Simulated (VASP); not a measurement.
## K2S: from the relaxed cell to its vibrations

What lattice, stiffness and vibrations does K2S have at one level of theory? The starting structure is a measured crystal structure from the Crystallography Open Database. All runs use LDA.

Program: VASP 6.6.1. Level of theory: Kohn-Sham DFT with plane waves and PAW; LDA. Results are calculated unless marked as measured.

### Step 1. The starting structure

The structure is cubic, space group Fm-3m (No. 225). The conventional cell has a = 7.391 Å, b = 7.391 Å, c = 7.391 Å, α = 90.00°, β = 90.00°, γ = 90.00°. Nearest to K lie 4 S at 3.20 Å. S has 8 K at 3.20 Å nearest. Farther neighbours and most contacts between anions are not listed.

Structure file:

```xyz
3
Lattice="0.0000 3.6955 3.6955 3.6955 0.0000 3.6955 3.6955 3.6955 0.0000" Properties=species:S:1:pos:R:3 pbc="T T T"
K     5.5433    5.5433    5.5433
K     1.8478    1.8478    1.8478
S     0.0000    0.0000    0.0000
```

### Step 2. Relaxation

This run starts from the cell of an earlier relaxation, which isn't shown; the restart sets up the plane waves anew.

Contents of INCAR:

```
SYSTEM = K2S
PREC = Accurate
ENCUT = 500
EDIFF = 1E-07
NELM = 100
ISMEAR = 0
SIGMA = 0.03
LREAL = .FALSE.
ALGO = Normal
GGA = CA
NBANDS = 18
LORBIT = 11
LWAVE = .FALSE.
LCHARG = .FALSE.
KPAR = 4
IBRION = 2
NSW = 50
ISIF = 3
EDIFFG = -0.002
```

Contents of POSCAR:

```
K2S
1.0
    0.0000000000      3.5994272352      3.5994272352
    3.5994272352      0.0000000000      3.5994272352
    3.5994272352      3.5994272352      0.0000000000
K S
2 1
Direct
    0.7500000000      0.7500000000      0.7500000000
    0.2500000000      0.2500000000      0.2500000000
    0.0000000000      0.0000000000      0.0000000000
```

Contents of KPOINTS:

```
Automatic mesh
0
Gamma
6 6 6
0 0 0
```

Potentials, in the order of the species: K_sv and S (LDA family, release 64).

Started as:

```sh
$ mpirun -np 4 vasp_std
```

The log of the run:

```text
[banner, memory and clock lines left out]
running    4 mpi-ranks, on    1 nodes
 distrk:  each k-point on    1 cores,    4 groups
 distr:  one band on    1 cores,    1 groups

 POSCAR found type information on POSCAR K S
 POSCAR found :  2 types and       3 ions
 LDA part: xc-table for (Slater(with rela. corr.)+CA(PZ))
 , standard interpolation
 POSCAR, INCAR and KPOINTS ok, starting setup
 FFT: planning ... GRIDC
 FFT: planning ... GRID_SOFT
 FFT: planning ... GRID
 WAVECAR not read
 entering main loop
       N       E                     dE             d eps       ncg     rms          rms(c)
DAV:   1     0.160225081381E+03    0.16023E+03   -0.10674E+04   576   0.112E+03
DAV:   2     0.241425551667E+01   -0.15781E+03   -0.15369E+03   622   0.339E+02
DAV:   3    -0.114411162123E+02   -0.13855E+02   -0.13811E+02  1038   0.733E+01
DAV:   4    -0.117860492690E+02   -0.34493E+00   -0.34474E+00   828   0.109E+01
DAV:   5    -0.117981112825E+02   -0.12062E-01   -0.12061E-01   934   0.141E+00    0.601E+00
DAV:   6    -0.105135532301E+02    0.12846E+01   -0.37578E+00   716   0.816E+00    0.524E+00
DAV:   7    -0.104222399579E+02    0.91313E-01   -0.90193E-01   742   0.344E+00    0.409E+00
DAV:   8    -0.104305521588E+02   -0.83122E-02   -0.36375E-01   628   0.259E+00    0.163E+00
DAV:   9    -0.104052867333E+02    0.25265E-01   -0.13314E-01   652   0.126E+00    0.523E-01
DAV:  10    -0.104069112412E+02   -0.16245E-02   -0.69459E-03   736   0.392E-01    0.150E-01
DAV:  11    -0.104068602415E+02    0.51000E-04   -0.11320E-03   808   0.116E-01    0.148E-01
DAV:  12    -0.104068818685E+02   -0.21627E-04   -0.89895E-05   686   0.462E-02    0.757E-02
DAV:  13    -0.104068822821E+02   -0.41363E-06   -0.36434E-05   864   0.268E-02    0.889E-03
DAV:  14    -0.104068829189E+02   -0.63678E-06   -0.14216E-06   722   0.928E-03    0.121E-02
DAV:  15    -0.104068826522E+02    0.26662E-06   -0.10123E-06   694   0.321E-03    0.588E-03
DAV:  16    -0.104068826371E+02    0.15175E-07   -0.15759E-07   512   0.203E-03
   1 F= -.10406883E+02 E0= -.10406883E+02  d E =-.104069E+02
 curvature:   0.00 expect dE= 0.000E+00 dE for cont linesearch  0.000E+00
 trial: gam= 0.00000 g(F)=  0.608E-50 g(S)=  0.283E-06 ort = 0.000E+00 (trialstep = 0.100E+01)
 search vector abs. value=  0.283E-06
 reached required accuracy - stopping structural energy minimisation
```

Wall time 5.4 s (4 MPI ranks of Intel Xeon 6975P-C (Granite Rapids), shared host); peak memory 0.76 GiB; 17 s of CPU time.

Lines that name or quote the potential files are left out of all logs, and their timing lines are given in words.

Parts of OUTCAR (step 2):

```text
ion  position               nearest neighbor table
   1  0.750  0.750  0.750-   3 3.12   3 3.12   3 3.12   3 3.12   2 3.60   2 3.60   2 3.60   2 3.60
                             2 3.60   2 3.60
   2  0.250  0.250  0.250-   3 3.12   3 3.12   3 3.12   3 3.12   1 3.60   1 3.60   1 3.60   1 3.60
                             1 3.60   1 3.60
   3  0.000  0.000  0.000-   1 3.12   1 3.12   1 3.12   1 3.12   2 3.12   2 3.12   2 3.12   2 3.12

  LATTYP: Found a face centered cubic cell.
 ALAT       =     7.1988544704

 Subroutine GETGRP returns: Found 48 space group operations
 (whereof 48 operations were pure point group operations)

The static configuration has the point symmetry O_h .

 Found     16 irreducible k-points:

   k-points           NKPTS =     16   k-points in BZ     NKDIM =     16   number of bands    NBANDS=     18

   dimension x,y,z NGX =    40 NGY =   40 NGZ =   40
   dimension x,y,z NGXF=    80 NGYF=   80 NGZF=   80

   ENCUT  =  500.0 eV  36.75 Ry    6.06 a.u.   9.28  9.28  9.28*2*pi/ulx,y,z

   NELECT =      24.0000    total number of electrons

 k-points in reciprocal lattice and weights: Automatic mesh
   0.00000000  0.00000000  0.00000000       0.005
   0.16666667  0.00000000  0.00000000       0.037
   0.33333333  0.00000000  0.00000000       0.037
   0.50000000  0.00000000  0.00000000       0.019
   0.16666667  0.16666667  0.00000000       0.028
   0.33333333  0.16666667  0.00000000       0.111
   0.50000000  0.16666667  0.00000000       0.111
  -0.33333333  0.16666667  0.00000000       0.111
  -0.16666667  0.16666667  0.00000000       0.056
[...]
-0.33333333  0.33333333  0.16666667       0.111
  -0.33333333  0.50000000  0.16666667       0.056

 average (electrostatic) potential at core
       1 -35.8672       2 -35.8672       3 -89.4068

 E-fermi :  -0.1215

 k-point     1 :       0.0000    0.0000    0.0000
  band No.  band energies     occupation
    ...
      8     -12.5435      2.00000
      9      -9.9523      2.00000
     10      -0.6139      2.00000
     11      -0.6139      2.00000
     12      -0.6139      2.00000
     13       1.9944      0.00000
     14       4.9418      0.00000
     15       4.9418      0.00000
     16       7.2536      0.00000
     17       7.2536      0.00000
    ...

 k-point     2 :       0.1667    0.0000    0.0000
  band No.  band energies     occupation
    ...
      8     -12.5680      2.00000
      9      -9.8688      2.00000
     10      -0.8030      2.00000
     11      -0.5682      2.00000
     12      -0.5682      2.00000
     13       2.5974      0.00000
     14       5.0062      0.00000
     15       5.0062      0.00000
     16       6.6304      0.00000
     17       7.3787      0.00000
    ...

 k-point     3 :       0.3333    0.0000    0.0000
  band No.  band energies     occupation
    ...
      8     -12.6325      2.00000
      9      -9.7182      2.00000
     10      -0.9903      2.00000
     11      -0.4752      2.00000
     12      -0.4752      2.00000
     13       3.6557      0.00000
     14       5.2260      0.00000
     15       5.2260      0.00000
     16       5.6706      0.00000
     17       7.3052      0.00000
    ...

  Total       -0.0024237     -0.0024237     -0.0024237      0.0000000      0.0000000      0.0000000
  in kB       -0.0416345     -0.0416345     -0.0416345      0.0000000      0.0000000      0.0000000
  external PRESSURE =      -0.0416345 kB  Pullay stress =       0.0000000 kB

  energy-cutoff  :      500.00
  volume of cell :       93.27
      direct lattice vectors                 reciprocal lattice vectors
     0.000000000  3.599427235  3.599427235    -0.138910990  0.138910990  0.138910990
     3.599427235  0.000000000  3.599427235     0.138910990 -0.138910990  0.138910990
     3.599427235  3.599427235  0.000000000     0.138910990  0.138910990 -0.138910990

 POSITION                                       TOTAL-FORCE (eV/Angst)
 -----------------------------------------------------------------------------------
      5.39914      5.39914      5.39914        -0.000000     -0.000000     -0.000000
      1.79971      1.79971      1.79971         0.000000      0.000000      0.000000
      0.00000      0.00000      0.00000         0.000000      0.000000      0.000000
 -----------------------------------------------------------------------------------
    total drift:                               -0.000000     -0.000000      0.000000

  FREE ENERGIE OF THE ION-ELECTRON SYSTEM (eV)
  ---------------------------------------------------
  free  energy   TOTEN  =       -10.4068826371 eV

  energy  without entropy=      -10.4068826371  energy(sigma->0) =      -10.40688264

 reached required accuracy - stopping structural energy minimisation

 total charge
# of ion       s       p       d       tot
------------------------------------------
    1        1.968   5.561   0.044   7.573
    2        1.968   5.561   0.044   7.573
    3        1.316   2.402   0.000   3.717
--------------------------------------------------
tot          5.252  13.524   0.087  18.864

[... 3 further parts left out ...]
```

The run keeps the 48 symmetry operations of its start, so it cannot find a distortion of lower symmetry.

The relaxed cell holds 31.089 Å³ an atom, with a = 7.199 Å (-2.6 % against the database cell). Pressures at 0.985 and 1.015 times this volume, from two more relaxations that aren't shown, give a bulk modulus of 23.6 GPa.

### Step 3. Elastic constants

Contents of INCAR:

```
SYSTEM = K2S
PREC = Accurate
ENCUT = 700
EDIFF = 1E-08
NELM = 100
ISMEAR = 0
SIGMA = 0.03
LREAL = .FALSE.
ALGO = Normal
GGA = CA
NBANDS = 18
LORBIT = 11
LWAVE = .FALSE.
LCHARG = .FALSE.
KPAR = 4
IBRION = 6
NFREE = 2
POTIM = 0.015
ISIF = 3
NSW = 1
```

POSCAR is that of step 2.

KPOINTS is that of step 2.

Started as:

```sh
$ mpirun -np 4 vasp_std
```

The log of the run:

```text
[... set-up lines as in an earlier step ...]
 entering main loop
       N       E                     dE             d eps       ncg     rms          rms(c)
DAV:   1     0.204027004966E+03    0.20403E+03   -0.12533E+04   576   0.146E+03
DAV:   2     0.732449557075E+01   -0.19670E+03   -0.18854E+03   588   0.388E+02
DAV:   3    -0.113078051966E+02   -0.18632E+02   -0.18574E+02  1014   0.902E+01
DAV:   4    -0.117797710667E+02   -0.47197E+00   -0.47164E+00   826   0.141E+01
[...]
DAV:  15    -0.104073072453E+02    0.91371E-07   -0.37929E-07   956   0.215E-03    0.641E-03
DAV:  16    -0.104073072271E+02    0.18219E-07   -0.95692E-08   638   0.150E-03    0.533E-04
DAV:  17    -0.104073072277E+02   -0.56093E-09   -0.90209E-09   458   0.611E-04
   1 F= -.10407307E+02 E0= -.10407307E+02  d E =-.687942E-21
[... from here on, the cycles between the ionic steps are left out ...]
   2 F= -.10404985E+02 E0= -.10404985E+02  d E =-.595998E-20
   3 F= -.10404427E+02 E0= -.10404427E+02  d E =-.286981E-14
   4 F= -.10404986E+02 E0= -.10404986E+02  d E =-.595152E-20
   5 F= -.10404427E+02 E0= -.10404427E+02  d E =-.287331E-14
   6 F= -.10404985E+02 E0= -.10404985E+02  d E =-.594087E-20
   7 F= -.10404427E+02 E0= -.10404427E+02  d E =-.286789E-14
   8 F= -.10406354E+02 E0= -.10406354E+02  d E =-.208388E-24
   9 F= -.10406354E+02 E0= -.10406354E+02  d E =-.235316E-23
  10 F= -.10406354E+02 E0= -.10406354E+02  d E =-.224578E-24
  11 F= -.10406354E+02 E0= -.10406354E+02  d E =-.235877E-23
  12 F= -.10406354E+02 E0= -.10406354E+02  d E =-.235308E-23
  13 F= -.10406354E+02 E0= -.10406354E+02  d E =-.235292E-23
  14 F= -.10407084E+02 E0= -.10407084E+02  d E =-.101893E-22
  15 F= -.10407084E+02 E0= -.10407084E+02  d E =-.101574E-22
  16 F= -.10406996E+02 E0= -.10406996E+02  d E =-.761486E-21
  17 F= -.10406996E+02 E0= -.10406996E+02  d E =-.758920E-21
 Finite differences progress:
  Degree of freedom:   8/  8
  Displacement:        2/  2
  Total:              16/ 16
```

It took 3.7 min on 4 MPI ranks; peak memory 1.8 GiB; 13 min of CPU time.

OUTCAR, selected parts (step 3):

```text
  Total        0.0169607      0.0180531      0.0180531     -0.0000000     -0.0000000      0.0000000
  in kB        0.2913563      0.3101216      0.3101216     -0.0000000     -0.0000000      0.0000000
  external PRESSURE =       0.3038665 kB  Pullay stress =       0.0000000 kB

 POSITION                                       TOTAL-FORCE (eV/Angst)
 -----------------------------------------------------------------------------------
      5.39914      5.39914      5.39914        -0.020765      0.000000      0.000000
      1.79971      1.79971      1.79971        -0.020765      0.000000      0.000000
     -0.01500      0.00000      0.00000         0.041529      0.000000      0.000000
 -----------------------------------------------------------------------------------
    total drift:                               -0.000040      0.000000      0.000000

  FREE ENERGIE OF THE ION-ELECTRON SYSTEM (eV)
  ---------------------------------------------------
  free  energy   TOTEN  =       -10.4069958830 eV

  energy  without entropy=      -10.4069958830  energy(sigma->0) =      -10.40699588

[... 1 part as in an earlier step ...]

[... 2 further parts left out ...]
[key lines of the parts left out:]
E-fermi :  -0.1218
```

The last energy, forces and stress in OUTCAR belong to the last displaced cell, not to that of POSCAR.

The elastic tensor has C11 = 39.7, C12 = 15.6, C44 = 9.7 GPa; its Hill averages are a bulk modulus of 23.6 and a shear modulus of 10.6 GPa.

### Step 4. Modes of the relaxed cell

Contents of INCAR:

```
SYSTEM = K2S
PREC = Accurate
ENCUT = 500
EDIFF = 1E-08
NELM = 100
ISMEAR = 0
SIGMA = 0.03
LREAL = .FALSE.
ALGO = Normal
GGA = CA
NBANDS = 18
LORBIT = 11
LWAVE = .FALSE.
LCHARG = .FALSE.
KPAR = 4
IBRION = 8
LEPSILON = .TRUE.
LPEAD = .TRUE.
ISIF = 2
```

POSCAR is that of step 3.

Contents of KPOINTS:

```
Automatic mesh
0
Gamma
10 10 10
0 0 0
```

Started as:

```sh
$ mpirun -np 4 vasp_std
```

The log of the run:

```text
[... set-up lines as in an earlier step ...]
 entering main loop
       N       E                     dE             d eps       ncg     rms          rms(c)
DAV:   1     0.159983069015E+03    0.15998E+03   -0.10770E+04  1692   0.113E+03
DAV:   2     0.305235512449E+01   -0.15693E+03   -0.15183E+03  1814   0.336E+02
DAV:   3    -0.113802783187E+02   -0.14433E+02   -0.14380E+02  2990   0.766E+01
DAV:   4    -0.117859032429E+02   -0.40562E+00   -0.40537E+00  2462   0.121E+01
[...]
DAV:  15    -0.104068731114E+02    0.18587E-06   -0.72757E-07  1972   0.283E-03    0.608E-03
DAV:  16    -0.104068731001E+02    0.11388E-07   -0.13623E-07  2544   0.182E-03    0.445E-04
DAV:  17    -0.104068731007E+02   -0.60913E-09   -0.56721E-09  1352   0.392E-04
   1 F= -.10406873E+02 E0= -.10406873E+02  d E =-.188285E-20
 Linear response reoptimize wavefunctions to high precision
DAV:   1    -0.104068731008E+02   -0.17394E-09   -0.17422E-09  1718   0.206E-04
DAV:   2    -0.104068731008E+02    0.40927E-11   -0.86992E-11  1116   0.645E-05
 Linear response to external field (no local field effect), progress :
[...]
RMM:  17    -0.312627347036E+00    0.94061E-08    0.37042E-08 14877   0.106E-04    0.131E-05
 first order change of Fermi-energy   0.63231E-06
 force on displaced ion       1 direction 1 :  -1.983   0.000   0.000
 Born effective charge ion    1 direction 1 :   0.950   0.000   0.000
 Linear response progress:
  Degree of freedom:   2/  2
       N       E                     dE             d eps       ncg     rms          rms(c)
RMM:   1    -0.115210617364E+00   -0.11521E+00   -0.99748E-03  7902   0.131E+00
RMM:   2    -0.111590377422E+00    0.36202E-02   -0.50555E-03  6585   0.325E-01    0.134E-01
RMM:   3    -0.111977437761E+00   -0.38706E-03   -0.50023E-04  6879   0.100E-01    0.731E-02
RMM:   4    -0.112449967941E+00   -0.47253E-03   -0.28148E-04  6575   0.654E-02    0.223E-02
[...]
RMM:  13    -0.112381709177E+00    0.29625E-07   -0.16604E-07  9152   0.806E-05    0.106E-05
RMM:  14    -0.112381721437E+00   -0.12260E-07    0.69553E-08  9349   0.662E-05    0.839E-06
RMM:  15    -0.112381725942E+00   -0.45050E-08   -0.37867E-08  8757   0.600E-05    0.420E-06
 first order change of Fermi-energy   0.87669E-02
 force on displaced ion       3 direction 1 :  -2.779   0.000   0.000
 Born effective charge ion    3 direction 1 :  -1.900   0.000   0.000
 Born effective charges drift removed
 Linear response finished
```

The job ended after 4.7 min (4 MPI ranks; peak memory 3.6 GiB).

From OUTCAR (step 4):

```text
  Total       -0.0022684     -0.0022684     -0.0022684      0.0000000      0.0000000      0.0000000
  in kB       -0.0389666     -0.0389666     -0.0389666      0.0000000      0.0000000      0.0000000
  external PRESSURE =      -0.0389666 kB  Pullay stress =       0.0000000 kB

 POSITION                                       TOTAL-FORCE (eV/Angst)
 -----------------------------------------------------------------------------------
      5.39914      5.39914      5.39914        -0.000000      0.000000     -0.000000
      1.79971      1.79971      1.79971         0.000000      0.000000      0.000000
      0.00000      0.00000      0.00000        -0.000000     -0.000000     -0.000000
 -----------------------------------------------------------------------------------
    total drift:                               -0.000000     -0.000000      0.000000

 MACROSCOPIC STATIC DIELECTRIC TENSOR (including local field effects in DFT)
 ------------------------------------------------------
           3.240110    -0.000000     0.000000
          -0.000000     3.240110     0.000000
           0.000000     0.000000     3.240110
 ------------------------------------------------------

 MACROSCOPIC STATIC DIELECTRIC TENSOR IONIC CONTRIBUTION
 ------------------------------------------------------
           2.522563    -0.000000     0.000000
          -0.000000     2.522563     0.000000
           0.000000     0.000000     2.522563
 ------------------------------------------------------

[... 1 part as in an earlier step ...]

[... 1 further part left out ...]
```

The zone-centre modes at 31.089 Å³ an atom are T1u 182.2, T2g 133.9 cm⁻¹.

[end of part 1 of 2]

[Lines on the potential files, build, host, timing and source positions are cut from VASP's logs without a mark.]

[Logs are printed without paths, hosts, clocks, repeated set-up lines and the standing remarks that a program may print on its own settings, such as how far it seeks lower states.]

[Hosts, paths, dates, database ids (printed as entryN), source tags and the programs' standing remarks are cut or masked in the printed files.]
